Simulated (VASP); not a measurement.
# SrAsPt (P6_3/mmc) in VASP: electric field gradients with PBEsol

Aim: the electric field gradients of SrAsPt with PBEsol.

Program: VASP 6.6.1. These are calculated values, not measurements. Logs are shortened: lines on timing, memory, paths and dates and some standing lists are left out, and cuts for length are marked.

### Step 1. The cell of the first run

Symmetry: P6_3/mmc, No. 194, hexagonal system. Conventional cell: a = 4.256 Å, b = 4.256 Å, c = 8.811 Å, α = 90.00°, β = 90.00°, γ = 120.00°. Sr (site symmetry -3m) has 6 As at 3.30 Å and 6 Pt at 3.30 Å and 8 Sr at 4.26 to 4.41 Å within 4.5 Å. As (site symmetry -6m2) has 3 Pt at 2.46 Å and 6 Sr at 3.30 Å within 3.4 Å. Within 3.4 Å of Pt (site symmetry -6m2) lie 3 As at 2.46 Å and 6 Sr at 3.30 Å.

### Step 2. Electric field gradients, PBEsol

Contents of INCAR:

```
ALGO = Normal ; EDIFF = 1E-8
ENCUT = 520 ; GGA = PS
ISIF = 2 ; ISMEAR = -1
LASPH = True ; LCHARG = False
LEFG = True ; LREAL = False
LWAVE = False ; NBANDS = 34
NELM = 60 ; PREC = Accurate
SIGMA = 0.05
```

Contents of KPOINTS:

```
k-points
0
Gamma
  10 10 5
```

Contents of POSCAR:

```
SrAsPt
1.0
    4.2560461836      0.0000000000      0.0000000000
   -2.1280230918      3.6858441147      0.0000000000
    0.0000000000      0.0000000000      8.8114930178
Sr As Pt
2 2 2
Direct
    0.0000000000      0.0000000000      0.5000000000
    0.0000000000      0.0000000000      0.0000000000
    0.3333333333      0.6666666667      0.7500000000
    0.6666666667      0.3333333333      0.2500000000
    0.3333333333      0.6666666667      0.2500000000
    0.6666666667      0.3333333333      0.7500000000
```

Potentials or basis: VASP PAW PBE potentials, release 64 (Sr_sv, As, Pt).

On the command line:

```bash
$ cat potpaw_PBE.64/Sr_sv/POTCAR potpaw_PBE.64/As/POTCAR potpaw_PBE.64/Pt/POTCAR > POTCAR
$ mpirun -np 1 vasp_std > vasp.out
```

OUTCAR:

```text
EDIFF = 1E-8
   ENCUT = 520
   GGA = PS
   ISIF = 2
   ISMEAR = -1
   LASPH = True
   LREAL = False
   NELM = 60
   PREC = Accurate

 ion  position               nearest neighbor table
   1  0.000  0.000  0.500-   3 3.30   4 3.30   5 3.30   6 3.30   4 3.30   6 3.30   3 3.30   5 3.30
                             4 3.30   6 3.30   3 3.30   5 3.30   2 4.41   2 4.41
   2  0.000  0.000  0.000-   3 3.30   4 3.30   5 3.30   6 3.30   4 3.30   6 3.30   3 3.30   5 3.30
                             4 3.30   6 3.30   3 3.30   5 3.30   1 4.41   1 4.41
   3  0.333  0.667  0.750-   6 2.46   6 2.46   6 2.46   1 3.30   2 3.30   2 3.30   1 3.30   2 3.30
                             1 3.30
   4  0.667  0.333  0.250-   5 2.46   5 2.46   5 2.46   1 3.30   2 3.30   1 3.30   2 3.30   1 3.30
                             2 3.30
   5  0.333  0.667  0.250-   4 2.46   4 2.46   4 2.46   1 3.30   2 3.30   2 3.30   1 3.30   2 3.30
                             1 3.30
   6  0.667  0.333  0.750-   3 2.46   3 2.46   3 2.46   1 3.30   2 3.30   1 3.30   2 3.30   1 3.30
                             2 3.30

  LATTYP: Found a hexagonal cell.
 ALAT       =     4.2560461836
 C/A-ratio  =     2.0703471339

  Lattice vectors:

 A1 = (   4.2560461836,   0.0000000000,   0.0000000000)
 A2 = (  -2.1280230918,   3.6858441147,   0.0000000000)
 A3 = (   0.0000000000,   0.0000000000,   8.8114930178)

Analysis of symmetry for initial positions (statically):
=====================================================================
 Subroutine PRICEL returns:
 Original cell was already a primitive cell.

 Routine SETGRP: Setting up the symmetry group for a
 hexagonal supercell.

 Subroutine GETGRP returns: Found 24 space group operations
 (whereof 12 operations were pure point group operations)
 out of a pool of 24 trial point group operations.

The static configuration has the point symmetry D_3d.
 The point group associated with its full space group is D_6h.

Analysis of symmetry for dynamics (positions and initial velocities):
=====================================================================
 Subroutine PRICEL returns:
 Original cell was already a primitive cell.

 Routine SETGRP: Setting up the symmetry group for a
 hexagonal supercell.

 Subroutine GETGRP returns: Found 24 space group operations
[... 170 lines left out ...]
      2     -29.6409      2.00000
      3     -11.9422      2.00000
      4     -11.7153      2.00000
      5     -11.6701      2.00000
      6     -11.6701      2.00000
[... 877 lines left out ...]
     33      10.7282      0.00000
     34      10.9057      0.00000

 [... further k-points ...]

------------------------ aborting loop because EDIFF is reached ----------------------------------------

  FORCE on cell =-STRESS in cart. coord.  units (eV):
  Direction    XX          YY          ZZ          XY          YZ          ZX
  --------------------------------------------------------------------------------------
  -------------------------------------------------------------------------------------
  Total       -0.3486619     -0.3486619      0.9204298      0.0000000      0.0000000      0.0000000
  in kB       -4.0413115     -4.0413115     10.6686250      0.0000000      0.0000000      0.0000000
  external PRESSURE =       0.8620007 kB  Pullay stress =       0.0000000 kB

 VOLUME and BASIS-vectors are now :
 -----------------------------------------------------------------------------
  energy-cutoff  :      520.00
  volume of cell :      138.23
      direct lattice vectors                 reciprocal lattice vectors
     4.256046184  0.000000000  0.000000000     0.234959856  0.135654136  0.000000000
    -2.128023092  3.685844115  0.000000000     0.000000000  0.271308273  0.000000000
     0.000000000  0.000000000  8.811493018     0.000000000  0.000000000  0.113488145

 POSITION                                       TOTAL-FORCE (eV/Angst)
 -----------------------------------------------------------------------------------
      0.00000      0.00000      4.40575        -0.000000      0.000000     -0.000000
      0.00000      0.00000      0.00000        -0.000000      0.000000     -0.000000
     -0.00000      2.45723      6.60862        -0.000000      0.000000     -0.000000
      2.12802      1.22861      2.20287         0.000000     -0.000000     -0.000000
     -0.00000      2.45723      2.20287         0.000000     -0.000000      0.000000
      2.12802      1.22861      6.60862        -0.000000      0.000000      0.000000
 -----------------------------------------------------------------------------------
    total drift:                                0.000000      0.000000      0.000000

  FREE ENERGIE OF THE ION-ELECTRON SYSTEM (eV)
  ---------------------------------------------------
  free  energy   TOTEN  =       -33.8298814052 eV

  energy  without entropy=      -33.7962076342  energy(sigma->0) =      -33.81304452

 Electric field gradients (V/A^2)
---------------------------------------------------------------------
 ion       V_xx      V_yy      V_zz      V_xy      V_xz      V_yz
---------------------------------------------------------------------
   1       8.009     8.009   -16.019     0.000    -0.000     0.000
   2       8.009     8.009   -16.019     0.000     0.000    -0.000
   3      37.429    37.429   -74.858    -0.000     0.000     0.000
   4      37.429    37.429   -74.858    -0.000     0.000     0.000
   5    -155.571  -155.570   311.141     0.000     0.000    -0.000
   6    -155.571  -155.570   311.141     0.000     0.000    -0.000
---------------------------------------------------------------------

 Electric field gradients after diagonalization (V/A^2)
 (convention: |V_zz| > |V_xx| > |V_yy|)
----------------------------------------------------------------------
 ion       V_xx      V_yy      V_zz     asymmetry (V_yy - V_xx)/ V_zz
----------------------------------------------------------------------
   1       8.009     8.009   -16.019       0.000
   2       8.009     8.009   -16.019       0.000
   3      37.429    37.429   -74.858       0.000
   4      37.429    37.429   -74.858       0.000
   5    -155.571  -155.570   311.141       0.000
   6    -155.571  -155.570   311.141       0.000
----------------------------------------------------------------------

           NMR quadrupolar parameters

 Cq : quadrupolar parameter    Cq=e*Q*V_zz/h
 eta: asymmetry parameters     (V_yy - V_xx)/ V_zz
 Q  : nuclear electric quadrupole moment in mb (millibarn)
----------------------------------------------------------------------
 ion       Cq(MHz)       eta       Q (mb)
----------------------------------------------------------------------
   1      -0.039       0.000       1.000
   2      -0.039       0.000       1.000
   3      -0.181       0.000       1.000
   4      -0.181       0.000       1.000
   5       0.752       0.000       1.000
   6       0.752       0.000       1.000
----------------------------------------------------------------------
```

OSZICAR:

```text
N       E                     dE             d eps       ncg     rms          rms(c)
DAV:   1     0.274077167661E+03    0.27408E+03   -0.23866E+04  2856   0.136E+03
DAV:   2    -0.170416101010E+02   -0.29112E+03   -0.27632E+03  3280   0.279E+02
DAV:   3    -0.342155143010E+02   -0.17174E+02   -0.16913E+02  4346   0.568E+01
DAV:   4    -0.348859508270E+02   -0.67044E+00   -0.66875E+00  4120   0.943E+00
DAV:   5    -0.348988730744E+02   -0.12922E-01   -0.12920E-01  4008   0.123E+00    0.333E+01
DAV:   6    -0.340385412976E+02    0.86033E+00   -0.64790E+00  3248   0.133E+01    0.157E+01
DAV:   7    -0.339485220936E+02    0.90019E-01   -0.19610E+00  3292   0.809E+00    0.679E+00
DAV:   8    -0.338308007799E+02    0.11772E+00   -0.29535E-01  3720   0.341E+00    0.120E+00
DAV:   9    -0.338300056552E+02    0.79512E-03   -0.51231E-02  4010   0.101E+00    0.366E-01
DAV:  10    -0.338298161557E+02    0.18950E-03   -0.32083E-03  4200   0.284E-01    0.177E-01
DAV:  11    -0.338298884513E+02   -0.72296E-04   -0.30454E-04  3976   0.674E-02    0.448E-02
DAV:  12    -0.338298812320E+02    0.72192E-05   -0.88101E-05  3744   0.487E-02    0.173E-02
DAV:  13    -0.338298820448E+02   -0.81273E-06   -0.62010E-06  4094   0.120E-02    0.914E-03
DAV:  14    -0.338298815601E+02    0.48470E-06   -0.66211E-07  4330   0.406E-03    0.247E-03
DAV:  15    -0.338298814510E+02    0.10910E-06   -0.21310E-07  3902   0.222E-03    0.597E-04
DAV:  16    -0.338298814299E+02    0.21126E-07   -0.20884E-08  2748   0.616E-04    0.258E-04
DAV:  17    -0.338298814034E+02    0.26455E-07   -0.15179E-09  1792   0.183E-04    0.142E-04
DAV:  18    -0.338298814052E+02   -0.17499E-08   -0.18048E-09  1702   0.229E-04
   1 F= -.33829881E+02 E0= -.33813045E+02  d E =-.336738E-01
```

stdout:

```text
POSCAR found type information on POSCAR SrAsPt
 POSCAR found :  3 types and       6 ions
 scaLAPACK will be used
 -----------------------------------------------------------------------------
|                                                                             |
|                                                                             |
|     You enforced a specific xc type in the INCAR file but a different       |
|     I HOPE YOU KNOW WHAT YOU ARE DOING!                                     |
|                                                                             |
 -----------------------------------------------------------------------------

 LDA part: xc-table for (Slater+PW92), standard interpolation
 POSCAR, INCAR and KPOINTS ok, starting setup
 FFT: planning ... GRIDC
 FFT: planning ... GRID_SOFT
 FFT: planning ... GRID
 WAVECAR not read
 entering main loop
ion   1

ion   2

ion   3

ion   4

ion   5

ion   6
```

Wall time 6.5 min (1 thread of AMD EPYC 7R43 (Zen 3), shared host); peak memory 0.33 GiB.

What came out:

```yaml
Free_energy: -33.8299 eV
Pressure: 0.1 GPa
Band_gap_on_the_k_mesh: zero (bands 25 and 26 overlap by 2.02 eV)
Largest_electric_field_gradient_by_atom: Sr -16.0; As -74.9; Pt +311.1 V/Å²
```

Stress tensor (GPa, compression positive):
```
-0.40  0.00  0.00
 0.00 -0.40  0.00
 0.00  0.00  1.07
```

Electric field gradients, principal values (V/Å²):
```
atom     least    middle  greatest (by size)
1 Sr     8.009     8.009             -16.019
2 Sr     8.009     8.009             -16.019
3 As    37.429    37.429             -74.858
4 As    37.429    37.429             -74.858
5 Pt  -155.570  -155.571             311.141
6 Pt  -155.570  -155.571             311.141
```

Caveat: without QUAD_EFG the Cq values of the log hold for a quadrupole moment of 1 mb, not for the nuclei; the PAW data sets were made with another functional, which shifts forces and pressure a little; spin-orbit coupling is left out, which moves the levels of the heavy elements.
